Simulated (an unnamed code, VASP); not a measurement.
# Pb8Se7S (PbSe0.9S0.1, rock salt): VASP beside the unnamed code

One calculation is typed for both programs; each brings its own data sets. How far apart do they land? The cell is invented: As first built, before any earlier steps moved the atoms or strained the cell (in the runner's words): 1x2x2 conventional cells of the PbSe type (32 atoms: 2 S, 14 Se, 16 Pb); Se/S share their sites, the best of 600 random draws by like-pair counts in two shells; start lattice by linear mixing of the end members' cells; atoms moved at random by 0.02 A. It may not be a known or stable phase. The structure shown is the start of the unnamed-code relaxation below; VASP solves that cell, so the two are compared at the walk's first step.

Program: the unnamed code. Level of theory: plane waves, with VASP 6.6.1 beside it; PBE. Results are calculated unless marked as measured.

### Step 1. Starting point

The cell holds 32 atoms: 2 S, 14 Se and 16 Pb. Cell: a = 6.102 Å, b = 12.205 Å, c = 12.205 Å, α = 90.0°, β = 90.0°, γ = 90.0°. It derives from PbSe (PbSe type, space group 225), repeated 1×2×2. As first built, before any earlier steps moved the atoms or strained the cell (in the runner's words): 1x2x2 conventional cells of the PbSe type (32 atoms: 2 S, 14 Se, 16 Pb); Se/S share their sites, the best of 600 random draws by like-pair counts in two shells; start lattice by linear mixing of the end members' cells; atoms moved at random by 0.02 A.

### Step 2. The unnamed code: relaxation, PBE

The unnamed code runs on its default PAW (the set named soft_2) files.

The two programs are compared at the cell with which this relaxation starts, whose forces are those of its first step.

input.yaml reads:

```yaml
crystal:
  lattice:
    - [6.10232, 0.0, 0.0]
    - [0.0, 12.20464, 0.0]
    - [0.0, 0.0, 12.20464]
  atoms:
    - { symbol: S, position: [0.49127, 0.00099, 0.49959] }
    - { symbol: S, position: [0.99507, 0.75114, 0.49992] }
    - { symbol: Se, position: [0.50967, 0.99636, 0.99868] }
    - { symbol: Se, position: [0.50016, 0.24937, 0.25107] }
    - { symbol: Se, position: [0.00292, 0.00079, 0.25011] }
    - { symbol: Se, position: [0.99773, 0.2503, 0.00147] }
    - { symbol: Se, position: [0.5004, 0.24656, 0.75277] }
    - { symbol: Se, position: [0.99838, 0.00145, 0.74919] }
    - { symbol: Se, position: [0.00356, 0.24947, 0.50245] }
    - { symbol: Se, position: [0.5043, 0.49895, 0.99522] }
    - { symbol: Se, position: [0.50115, 0.74839, 0.25162] }
    - { symbol: Se, position: [0.00125, 0.4994, 0.24845] }
    - { symbol: Se, position: [0.99723, 0.75241, 0.00159] }
    - { symbol: Se, position: [0.49931, 0.50054, 0.50152] }
    - { symbol: Se, position: [0.49941, 0.74705, 0.75273] }
    - { symbol: Se, position: [0.99896, 0.499, 0.75006] }
    - { symbol: Pb, position: [0.99689, 0.99823, 0.00038] }
    - { symbol: Pb, position: [0.9977, 0.25072, 0.25068] }
    - { symbol: Pb, position: [0.50652, 0.99958, 0.25017] }
    - { symbol: Pb, position: [0.49826, 0.25198, 0.00082] }
    - { symbol: Pb, position: [0.00131, 0.00313, 0.5005] }
    - { symbol: Pb, position: [0.00095, 0.24788, 0.74717] }
    - { symbol: Pb, position: [0.49838, 0.0002, 0.74824] }
    - { symbol: Pb, position: [0.49693, 0.25127, 0.4991] }
    - { symbol: Pb, position: [0.99815, 0.49947, 0.99824] }
    - { symbol: Pb, position: [0.0029, 0.75238, 0.25174] }
    - { symbol: Pb, position: [0.50512, 0.4968, 0.25152] }
    - { symbol: Pb, position: [0.49964, 0.7523, 0.99898] }
    - { symbol: Pb, position: [0.00276, 0.50297, 0.50107] }
    - { symbol: Pb, position: [0.00057, 0.74981, 0.75094] }
    - { symbol: Pb, position: [0.49955, 0.49818, 0.75111] }
    - { symbol: Pb, position: [0.50565, 0.75075, 0.50187] }
kpoints:
  mp_grid: { grid: [4, 2, 2], shift: [0.5, 0.5, 0.5] }
hamiltonian:
  xc: pbe
scf:
  occupations: { method: methfessel_paxton, width: 0.15 }
output:
  forces: true
  stress: true
relax:
  f_tol: 0.02
  max_steps: 45
  cell: { stress_tol: 0.1 }
```

Launch:

```
$ dft run input.yaml --threads 4 --pin off --max-ram 15360MiB --backend cpu --events-out ev --progress --plain --runs-dir out
```

Numbers of over 12 decimals in the logs are rounded to 6 here.

Output:

```text
The last accepted step is kept in <dir> (removed where the run ends without a failure and the disk answers)
Engine: dft, aarch64-unknown-linux-gnu
Pseudopotentials: kind: paw
Pseudopotential: S, paw, valence charge 6, recommended cutoff 420 eV (normal), S.paw
Pseudopotential: Se, paw, valence charge 16, recommended cutoff 420 eV (normal), Se.paw
Pseudopotential: Pb, paw, valence charge 14, recommended cutoff 420 eV (normal), Pb.paw
Functional definition: PBE
  parameter kappa = 0.804
  parameter beta = 0.066725
  exchange = pbe_x(kappa = kappa, mu = beta*pi^2/3)
  correlation = pbe_c(beta = beta)
Crystal: 32 atoms, lattice volume = 908.960 Å³
Basis set: ecut = 420 eV, 17725 PW (Γ), exchange–correlation on 90×180×180 points (8 copies of the dense FFT grid, shifted against one another)
Bands: 276, of which v1, the nominal top of the filled ones, is band 230 counted from 1 (229 counted from 0)
Symmetry: 1 space group operations
Space group: P1 (ITA 1), of the structure as read, at distance tolerance 9.7e-5 Å
k-points: 8 of 16 (time reversal used)
Non-local potential: S, projectors of the file, l = 0: 2, l = 1: 2, l = 2: 2
Non-local potential: Se, projectors of the file, l = 0: 2, l = 1: 2, l = 2: 3, l = 3: 1
Non-local potential: Pb, projectors of the file, l = 0: 2, l = 1: 2, l = 2: 2, l = 3: 2
PAW form: soft (Blöchl's): semilocal exchange-correlation on the pseudo side does not see the compensation charge
PAW one-centre angular grid: S, 110 points (default); XC on 64 Gauss nodes
PAW one-centre angular grid: Se, 590 points (default); XC on 64 Gauss nodes
PAW one-centre angular grid: Pb, 590 points (default); XC on 64 Gauss nodes
Initial density: superposition of atomic densities (neutral atoms: chi_scale 0, normalization atom), corrected by the library's trained network
Initial wavefunctions: pseudopotential atomic-orbital guess
Functional: x = pbe(κ = 0.804, μ = 0.219515), c = pbe(β = 0.066725)
SCF iter   1: F=—  HF=-268891.648459 eV  |F-HF|=—  |Δ(HF+E_count)|=         —  Δρ=5.88e-4  dr2=5.37e-3  ethr=1.77e-3  ⟨swp⟩=6.1  Hψ=8141  notcnv=0
preconditioner: auto → Resta (q_TF=auto, 2.436 Å⁻¹)  ε∞=3.3  [insulator: Δε(μ)=1.446 eV  Ē_g=14.440 eV  σ=0.150 eV  W_gap=1.00  n_scr=232 (ndim 8)  ℏωp=22.0 eV  f_vac=0.018  D(μ)=-0.00/eV (n_scr^D=0)  ε∞_Penn≈3.3]
SCF iter   2: F=—  HF=-268891.631929 eV  |F-HF|=—  |Δ(HF+E_count)|=   1.65e-2  S|Δr|=    0.00e0  Δρ=3.63e-4  dr2=1.02e-3  ethr=1.17e-6  ⟨swp⟩=2.0  Hψ=4384  notcnv=0
SCF iter   3: F=—  HF=-268891.632279 eV  |F-HF|=—  |Δ(HF+E_count)|=   3.50e-4  S|Δr|=    0.00e0  Δρ=1.95e-4  dr2=3.24e-4  ethr=2.22e-7  ⟨swp⟩=2.0  Hψ=3244  notcnv=0
SCF iter   4: F=—  HF=-268891.632639 eV  |F-HF|=—  |Δ(HF+E_count)|=   3.60e-4  S|Δr|=    0.00e0  Δρ=5.56e-5  dr2=4.03e-5  ethr=7.05e-8  ⟨swp⟩=2.0  Hψ=2524  notcnv=0
SCF iter   5: F=—  HF=-268891.633393 eV  |F-HF|=—  |Δ(HF+E_count)|=   7.54e-4  S|Δr|=    0.00e0  Δρ=2.51e-5  dr2=9.53e-6  ethr=8.77e-9  ⟨swp⟩=2.0  Hψ=3684  notcnv=0
SCF iter   6: F=—  HF=-268891.633399 eV  |F-HF|=—  |Δ(HF+E_count)|=   5.67e-6  S|Δr|=    0.00e0  Δρ=8.30e-6  dr2=8.41e-7  ethr=2.07e-9  ⟨swp⟩=2.0  Hψ=3420  notcnv=0
SCF iter   7: F=—  HF=-268891.633399 eV  |F-HF|=—  |Δ(HF+E_count)|=   3.33e-7  S|Δr|=    0.00e0  Δρ=3.02e-6  dr2=1.17e-7  ethr=1.83e-10  ⟨swp⟩=2.0  Hψ=3684  notcnv=0
SCF iter   8: F=-268891.633399 eV  HF=-268891.633399 eV  |F-HF|=4.66e-10  |Δ(HF+E_count)|=   1.08e-7  S|Δr|=    0.00e0  Δρ=7.68e-7  dr2=5.45e-9  ethr=2.17e-11  ⟨swp⟩=4.0  Hψ=7276  notcnv=0
SCF 1 converged in 8 iterations: F = -268891.633399 eV  dr2 = 5.45e-9
  greatest PAW one-centre occupation: 1.000 electrons in one spin orbital (limit 2), on the Se atom at site 8 (counted from 0), in its partial waves of l = 2
relax step   1: F+E_penalty+E_count = -268891.63339899 eV  Δ(F+E_penalty+E_count) = +0.000e0 eV  max|allowed force component| = 3.448e-1 eV/Å  Δτ_max = 0.0000 Å  P = +2.285 GPa  Ω = 908.960 Å³  (8 SCF iters, dr2 threshold 1.00e-7 eV, accepted)
Crystal: 32 atoms, lattice volume = 987.146 Å³
Basis set: ecut = 420 eV, 19269 PW (Γ), exchange–correlation on 90×180×180 points (8 copies of the dense FFT grid, shifted against one another)
Initial density: handed on by an earlier stage of this run
Initial wavefunctions: those handed on with the density
iter 1 solved again at ethr=5.78e-5 eV; its pass at ethr=3.10e-3 eV (dr2=2.66e-1 eV) is discarded
SCF iter   1: F=—  HF=-268891.778372 eV  |F-HF|=—  |Δ(HF+E_count)|=         —  Δρ=2.98e-3  dr2=2.47e-1  ethr=5.78e-5  ⟨swp⟩=2.4  Hψ=11562  notcnv=0
preconditioner: auto → Resta (q_TF=auto, 2.402 Å⁻¹)  ε∞=3.2  [insulator: Δε(μ)=1.500 eV  Ē_g=14.163 eV  σ=0.150 eV  W_gap=1.00  n_scr=232 (ndim 8)  ℏωp=21.1 eV  f_vac=0.038  D(μ)=-0.00/eV (n_scr^D=0)  ε∞_Penn≈3.2]
[...]
SCF iter   1: F=—  HF=-268891.945919 eV  |F-HF|=—  |Δ(HF+E_count)|=         —  Δρ=5.76e-4  dr2=9.07e-5  ethr=1.66e-7  ⟨swp⟩=3.0  Hψ=14627  notcnv=0
preconditioner: auto → Resta (q_TF=auto, 2.418 Å⁻¹)  ε∞=3.3  [insulator: Δε(μ)=1.468 eV  Ē_g=14.303 eV  σ=0.150 eV  W_gap=1.00  n_scr=232 (ndim 8)  ℏωp=21.6 eV  f_vac=0.023  D(μ)=-0.00/eV (n_scr^D=0)  ε∞_Penn≈3.3]
[...]
SCF converged after 8 iterations
Stability not checked: this state was not tested for a lower state beside it, because cold or Methfessel-Paxton smearing, or corrected tetrahedra, fill the levels in a way that the test cannot read (fill_not_monotonic; see scf.lower_state_search)
Free energy (F): -268892.011197 eV
Harris-Foulkes:  -268892.011197 eV  (|F-HF|=1.16e-10)
Internal energy: -268892.011197 eV  (E = F + TS)
E sigma→0 (E₀):  -268892.011197 eV
Fermi energy:    8.572196 eV
Step filling:    the computed levels leave a gap of 1.4658 eV = 9.8 smearing widths at the electron count; against every level under it full and every level over it empty, smearing changes F+E_penalty+E_count by +2.28e-9 meV and its σ→0 estimate by -2.57e-8 meV
--- Per-component energies (eV) ---
  E_band       = -6330.871753
  E_kinetic    = 6454.331106
  E_local      = -54067.630953  (includes V_loc(G=0)·N_el)
  E_nonlocal   = -2686.102033
  E_hartree    = 24939.202063
  E_xc         = -5189.284370
  E_vxc        = -3669.918203  (∫ρ·V_xc dr)
  E_paw        = -194412.911763  (= ΣΔE_a)
  E_vpaw       = -2239.950398  (= ΣTr[D̂ρ^β])
  E_aug_tail   = -0.007875  (compensation charges beyond the density's cutoff)
  E_ewald      = -43929.607374
  E_smearing   = 0.000000  (= −TS)
  E_closure    = -0.000000  (closes the sum)
  Σ components = -268892.011197   (vs F -268892.011197, Δ=0.00e0)
--- Forces (eV/Å), atoms counted from 1 ---
  atom   1  S     -0.00242100     0.00017135    -0.00011845
  atom   2  S     -0.00326802    -0.00036933    -0.00009020
  atom   3  Se     0.00037622     0.00046705     0.00016779
  atom   4  Se     0.00132179    -0.00052725     0.00046934
  atom   5  Se     0.00006091    -0.00017432     0.00043116
  atom   6  Se     0.00084664    -0.00007831     0.00050679
  atom   7  Se     0.00171740     0.00111776    -0.00012359
  atom   8  Se     0.00106329     0.00107798    -0.00034262
  atom   9  Se    -0.00155459     0.00228373     0.00148849
  atom  10  Se     0.00024673     0.00022614    -0.00001018
  atom  11  Se    -0.00019962     0.00089368     0.00092100
  atom  12  Se     0.00061044     0.00149347    -0.00065006
  atom  13  Se     0.00053237    -0.00061980    -0.00023113
  atom  14  Se    -0.00104008     0.00177207     0.00021168
  atom  15  Se     0.00043768    -0.00080156    -0.00039615
  atom  16  Se     0.00046623     0.00045664    -0.00049450
  atom  17  Pb    -0.00083252    -0.00043643    -0.00008586
  atom  18  Pb    -0.00061046    -0.00039324    -0.00042513
  atom  19  Pb    -0.00050231     0.00095193     0.00138355
  atom  20  Pb    -0.00081505    -0.00130225     0.00006161
  atom  21  Pb     0.00269646    -0.00185759    -0.00001046
  atom  22  Pb    -0.00138441    -0.00046459    -0.00211997
  atom  23  Pb    -0.00064970     0.00097215    -0.00101365
  atom  24  Pb     0.00177863    -0.00088854    -0.00092515
  atom  25  Pb    -0.00090676     0.00026112     0.00148372
  atom  26  Pb     0.00039394    -0.00202710     0.00101787
  atom  27  Pb    -0.00069062     0.00011408     0.00136044
  atom  28  Pb    -0.00027680     0.00126174    -0.00019140
  atom  29  Pb     0.00112826    -0.00115513     0.00042540
  atom  30  Pb    -0.00023939    -0.00189596    -0.00080717
  atom  31  Pb    -0.00010335     0.00005383    -0.00117030
  atom  32  Pb     0.00181749    -0.00058353    -0.00072280
  max |Σ_I F_I| component: 2.25e-7 eV/Å
--- Stress (GPa, compression-positive) ---
        0.013664       0.000081       0.000126
        0.000081       0.012380       0.000266
        0.000126       0.000266       0.014577
  P = ⅓ Tr σ = 0.0135 GPa (0.135 kbar)
--- Relaxed structure (6 steps of the walk, 6 accepted, 1 SCFs on fresh bases) ---
  F+E_penalty+E_count = -268892.01119713 eV   max|allowed force component| = 3.268e-3 eV/Å   (the final SCF, on the basis selected at the relaxed cell)
  cell:  # Å, volume = 948.9656 Å³
    - [6.196745, 0.000407504, -2.106127779847127e-5]
    - [0.000815007, 12.375053, -0.000113817]
    - [-4.212255559694254e-5, -0.000113817, 12.374846]
  atoms:
    - { symbol: S, position: [0.488515, -0.00111964, 0.500283] }
    - { symbol: S, position: [0.988496, 0.750561, 0.500282] }
    - { symbol: Se, position: [0.498451, 0.999785, 1.000276] }
    - { symbol: Se, position: [0.498483, 0.249479, 0.250671] }
    - { symbol: Se, position: [-0.00154554, -0.000476395, 0.251118] }
    - { symbol: Se, position: [0.998643, 0.249841, 0.000255975] }
    - { symbol: Se, position: [0.498443, 0.249447, 0.749883] }
    - { symbol: Se, position: [0.998333, -0.000506177, 0.749431] }
    - { symbol: Se, position: [-0.00163867, 0.249045, 0.500247] }
    - { symbol: Se, position: [0.498704, 0.499870, 1.000261] }
    - { symbol: Se, position: [0.498451, 0.750156, 0.251114] }
    - { symbol: Se, position: [-0.001453, 0.500199, 0.250690] }
    - { symbol: Se, position: [0.998418, 0.749939, 0.000283639] }
    - { symbol: Se, position: [0.498260, 0.500324, 0.500265] }
    - { symbol: Se, position: [0.498374, 0.750182, 0.749423] }
    - { symbol: Se, position: [0.998521, 0.500208, 0.749875] }
    - { symbol: Pb, position: [1.002544, 0.999378, 0.000285805] }
    - { symbol: Pb, position: [1.000842, 0.250330, 0.250811] }
    - { symbol: Pb, position: [0.501789, 1.000070, 0.254693] }
    - { symbol: Pb, position: [0.501048, 0.249247, 0.000316785] }
    - { symbol: Pb, position: [0.016953, -0.00410039, 0.500279] }
    - { symbol: Pb, position: [0.000905151, 0.250315, 0.749922] }
    - { symbol: Pb, position: [0.501765, 6.0603597681073133e-5, 0.745848] }
    - { symbol: Pb, position: [0.502657, 0.245167, 0.500333] }
    - { symbol: Pb, position: [1.001066, 0.500736, 1.000211] }
    - { symbol: Pb, position: [0.00167914, 0.749918, 0.254704] }
    - { symbol: Pb, position: [0.500856, 0.499642, 0.250693] }
    - { symbol: Pb, position: [0.502456, 0.750569, 1.000301] }
    - { symbol: Pb, position: [0.00261596, 0.505407, 0.500235] }
    - { symbol: Pb, position: [0.00171679, 0.749918, 0.745853] }
    - { symbol: Pb, position: [0.500789, 0.499645, 0.749824] }
    - { symbol: Pb, position: [0.516913, 0.754583, 0.500305] }
```

It took 10 min on 4 threads of Arm Neoverse V1, shared host; peak memory 5 GiB.

(Part 1 of 2 ends here.)

[Lines on the potential files, build, host, timing and source positions are cut from VASP's logs without a mark.]

[Logs are printed without paths, hosts, clocks, repeated set-up lines and the standing remarks that a program may print on its own settings, such as how far it seeks lower states.]

[Hosts, paths, dates, database ids (printed as entryN), source tags and the programs' standing remarks are cut or masked in the printed files.]

[VASP runs that did not converge can be left out without a line of their own.]
